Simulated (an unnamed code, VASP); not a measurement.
# ZnSe (Stilleite): VASP beside the unnamed code, part 2 of 2

Aim: how closely do two programs agree when they are given the same cell, functional and k mesh? The cell is taken from a series of runs on this material, whose earlier steps may have relaxed, scaled, displaced or heated it; both programs get it as it stands.

VASP 6.6.1 and the unnamed code.

So far: The structure; VASP: zone-centre phonons, PBE.

## Step 3: unnamed code: zone-centre phonons, PBE

Level of this step: the unnamed code beside VASP: Kohn-Sham DFT, plane waves, PBE (unnamed code).

The unnamed code runs on its PAW soft_1 files.

The same cell, functional and mesh now go to the unnamed code, which takes its cutoff from its data sets.

input.yaml

```yaml
crystal:
  lattice:
    - [0.0283709993, 2.8952697842, 2.8335435545]
    - [2.8952697842, 0.0283709993, 2.8335435545]
    - [2.9236407834, 2.9236407834, -1.0e-10]
  atoms:
    - { symbol: Zn, position: [-0.0015315627, -0.0015315627, 0.0015315627] }
    - { symbol: Se, position: [0.7515315627, 0.7515315627, 0.7484684373] }
kpoints:
  mp_grid: { grid: [12, 12, 12] }
hamiltonian:
  xc: pbe
  pseudopotentials: { kind: paw, paw: { folder: soft_1 } }
scf:
  occupations: { method: fixed }
output:
  eigenvalues: true
phonons:
  method: dfpt
```

On the command line:

```sh
$ dft run input.yaml --threads 4 --pin off --max-ram 10240MiB --backend cpu --events-out ev --progress --plain --runs-dir out
```

Numbers of over 12 decimals in the logs are rounded to 6 here.

What it wrote:

```text
zone centre: on kpoints.mp_grid the ground state, and the responses unless they are solved on pairs of k-points, stand on 476 of the mesh's 1728 k-points, reduced under 2 symmetry operations, with k and −k counted as one. Each operation leaves every solved displacement unchanged or reverses it
Engine: dft, aarch64-unknown-linux-gnu
Pseudopotentials: kind: paw
Pseudopotential: Zn, paw, valence charge 12, recommended cutoff 420 eV (normal), soft_1/Zn.paw
Pseudopotential: Se, paw, valence charge 16, recommended cutoff 420 eV (normal), soft_1/Se.paw
Functional definition: PBE
  parameter kappa = 0.804
  parameter beta = 0.066725
  exchange = pbe_x(kappa = kappa, mu = beta*pi^2/3)
  correlation = pbe_c(beta = beta)
Crystal: 2 atoms, lattice volume = 47.500 Å³
Basis set: ecut = 420 eV, 925 PW (Γ), exchange–correlation on 60×60×60 points (8 copies of the dense FFT grid, shifted against one another)
Bands: 18, of which v1, the nominal top of the filled ones, is band 14 counted from 1 (13 counted from 0)
Symmetry: 4 space group operations
k-points: 476 of 1728 (irreducible under 2 space group operations, time reversal used)
Non-local potential: Zn, projectors of the file, l = 0: 2, l = 1: 2, l = 2: 3, l = 3: 1
Non-local potential: Se, projectors of the file, l = 0: 2, l = 1: 2, l = 2: 3, l = 3: 1
PAW form: soft (Blöchl's): semilocal exchange-correlation on the pseudo side does not see the compensation charge
PAW one-centre angular grid: Zn, 590 points (default); XC on 64 Gauss nodes
PAW one-centre angular grid: Se, 590 points (default); XC on 64 Gauss nodes
Initial density: superposition of atomic densities (chi_scale 0.1, normalization cell, long waves kept (reshape's long-wave potential 0.00 eV rms))
Initial wavefunctions: pseudopotential atomic-orbital guess
Functional: x = pbe(κ = 0.804, μ = 0.219515), c = pbe(β = 0.066725)
SCF iter   1: F=—  HF=-8789.890973 eV  |F-HF|=—  |Δ(HF+E_count)|=         —  Δρ=6.10e-2  dr2=1.09e0  ethr=3.10e-3  ⟨swp⟩=4.2  Hψ=41028  notcnv=0  defer=787
preconditioner: auto → none  [insulator: Δε(μ)=0.904 eV  Ē_g=12.591 eV  n_scr=14 (ndim 8)  ℏωp=22.9 eV  f_vac=0.074  ε∞_Penn≈4.3]
SCF iter   2: F=—  HF=-8789.639391 eV  |F-HF|=—  |Δ(HF+E_count)|=   2.52e-1  Δρ=2.50e-2  dr2=2.05e-1  ethr=3.10e-3  ⟨swp⟩=3.0  Hψ=18915  notcnv=0  defer=924
SCF iter   3: F=—  HF=-8789.549655 eV  |F-HF|=—  |Δ(HF+E_count)|=   8.97e-2  Δρ=1.21e-2  dr2=3.64e-2  ethr=7.32e-4  ⟨swp⟩=2.0  Hψ=17176  notcnv=0  defer=922
SCF iter   4: F=—  HF=-8789.544132 eV  |F-HF|=—  |Δ(HF+E_count)|=   5.52e-3  Δρ=2.78e-3  dr2=2.15e-3  ethr=1.30e-4  ⟨swp⟩=2.0  Hψ=17167  notcnv=0  defer=921
SCF iter   5: F=—  HF=-8789.544375 eV  |F-HF|=—  |Δ(HF+E_count)|=   2.43e-4  Δρ=1.02e-3  dr2=3.24e-4  ethr=7.69e-6  ⟨swp⟩=2.0  Hψ=13806  notcnv=0  defer=951
SCF iter   6: F=—  HF=-8789.544467 eV  |F-HF|=—  |Δ(HF+E_count)|=   9.23e-5  Δρ=7.27e-5  dr2=1.98e-6  ethr=1.16e-6  ⟨swp⟩=2.1  Hψ=15842  notcnv=0  defer=952
SCF iter   7: F=—  HF=-8789.544467 eV  |F-HF|=—  |Δ(HF+E_count)|=   2.11e-7  Δρ=3.48e-5  dr2=4.79e-7  ethr=7.09e-9  ⟨swp⟩=2.0  Hψ=15232  notcnv=0  defer=13
SCF iter   8: F=—  HF=-8789.544467 eV  |F-HF|=—  |Δ(HF+E_count)|=   1.13e-7  Δρ=1.08e-5  dr2=2.99e-8  ethr=1.71e-9  ⟨swp⟩=2.0  Hψ=12376  notcnv=0  defer=21
SCF iter   9: F=—  HF=-8789.544467 eV  |F-HF|=—  |Δ(HF+E_count)|=   3.82e-9  Δρ=1.27e-6  dr2=5.25e-10  ethr=1.07e-10  ⟨swp⟩=2.0  Hψ=12204  notcnv=0  defer=21
SCF iter  10: F=-8789.544467 eV  HF=-8789.544467 eV  |F-HF|=5.46e-12  |Δ(HF+E_count)|=  1.82e-11  Δρ=1.67e-7  dr2=1.38e-11  ethr=1.00e-12  ⟨swp⟩=8.7  Hψ=53834  notcnv=0
SCF 1 converged in 10 iterations: F = -8789.544467 eV  dr2 = 1.38e-11
  greatest PAW one-centre occupation: 1.000 electrons in one spin orbital (limit 2), on the Se atom at site 1 (counted from 0), in its partial waves of l = 2
DFPT response loops at Γ: preconditioner auto → none (the input reference at scf.mixing.eps_inf says where Resta's filter doesn't serve); β = 0.50; Broyden in place of MSR1
SCF converged after 10 iterations
Free energy (F): -8789.544467 eV
Harris-Foulkes:  -8789.544467 eV  (|F-HF|=5.46e-12)
Internal energy: -8789.544467 eV  (E = F + TS)
E sigma→0 (E₀):  -8789.544467 eV
Fermi energy:    6.023363 eV
--- Per-component energies (eV) ---
  E_band       = -400.695842
  E_kinetic    = 257.130727
  E_local      = -4903.449599  (includes V_loc(G=0)·N_el)
  E_nonlocal   = 466.335477
  E_hartree    = 2264.489220
  E_xc         = -162.998862
  E_vxc        = -140.674655  (∫ρ·V_xc dr)
  E_paw        = -4028.346623  (= ΣΔE_a)
  E_vpaw       = -609.015632  (= ΣTr[D̂ρ^β])
  E_aug_tail   = -0.000601  (compensation charges beyond the density's cutoff)
  E_ewald      = -2682.704206
  E_smearing   = -0.000000  (= −TS)
  E_closure    = -0.000000  (closes the sum)
  Σ components = -8789.544467   (vs F -8789.544467, Δ=0.00e0)
--- Band table (eV; the first three rows and the last of 476) ---
  k-point 0: bands = [... 10 lower, -0.0838, 5.9065, 6.0037, 6.0234, 7.0911, 11.6977, 11.7995, 11.9157]
  k-point 1: bands = [... 10 lower, -0.0848, 5.2029, 5.9283, 5.9368, 7.7140, 11.6584, 11.8889, 12.0228]
  k-point 2: bands = [... 10 lower, -0.0861, 4.0904, 5.7649, 5.7716, 8.3965, 11.7476, 12.1803, 12.2630]
  k-point 475: bands = [... 10 lower, 0.0943, 1.4920, 3.7803, 3.9652, 8.9478, 9.3675, 16.5222, 16.9081]
--- Phonons (Γ-DFPT): 4 representative perturbations + reference, on 476 of 1728 k-points (Σ response iterations 12) ---
  k mesh reduced under 2 symmetry operations, with k and −k counted as one. Each operation leaves every solved displacement unchanged or reverses it
  ASR residual: 8.519e-5 → 0.000e0 eV/Å²; symmetrization residual: 4.509e-6 eV/Å²
  ASR residual per site (eV/Å²): 4.96e-5 8.52e-5
  Γ frequencies (cm⁻¹): 0.00 0.00 0.00 188.89 191.07 194.58
  non-analytic LO–TO correction: not included (Born effective charges unavailable; polar crystals: no LO–TO splitting at Γ)
```

Run time: 47 s. Hardware: 4 threads of Arm Neoverse V2, shared host; peak memory 1.4 GiB.

The column dr2 measures how far the density is from self-consistency, as an energy; F and HF (Harris–Foulkes) agree once it is small.

## Step 4: Differences

Known differences besides the potentials themselves: fixed occupations in the unnamed code, narrow Gaussian smearing in VASP; the data sets hold 28 valence electrons in the unnamed code (on its PAW soft_1 files) and 18 in VASP; the cutoff is 420 eV in the unnamed code and 500 eV in VASP. Total energies have different zeros and are not compared.

The two programs side by side:

```
             quantity  unnamed  VASP  difference
optical mode 1 (cm⁻¹)   188.9  190.5     -0.85 %
optical mode 2 (cm⁻¹)   191.1  193.2     -1.11 %
optical mode 3 (cm⁻¹)   194.6  196.5     -0.96 %
```

Modes are paired by rising frequency, not by their patterns, so a pair may set unlike modes beside each other; they are those without the splitting of longitudinal modes.

## Step 5: Summary of results

| Quantity | Value |
| --- | --- |
| r.m.s. difference of the optical zone-centre modes, each program's sorted by frequency (zone-centre phonons, PBE) | 1.9 cm⁻¹ |
| difference in optical mode 2 (zone-centre phonons, PBE) | -1.1 % |

What this shows: The r.m.s. difference of the optical zone-centre modes, each program's sorted by frequency is 1.9 cm⁻¹ (zone-centre phonons, PBE). The data sets hold unlike numbers of valence electrons (28 in the unnamed code and 18 in VASP), so part of the differences may come from the potentials. Among the rows given in per cent, the largest difference of the zone-centre phonons, PBE pair is in optical mode 2, -1.1 %. Such differences can come from data sets, numerical settings and the points named under the comparisons, not from the functional's error against experiment.

[Lines on the potential files, build, host, timing and source positions are cut from VASP's logs without a mark.]

[Logs are printed without paths, hosts, clocks, repeated set-up lines and the standing remarks that a program may print on its own settings, such as how far it seeks lower states.]

[Hosts, paths, dates, database ids (printed as entryN), source tags and the programs' standing remarks are cut or masked in the printed files.]

[VASP runs that did not converge can be left out without a line of their own.]
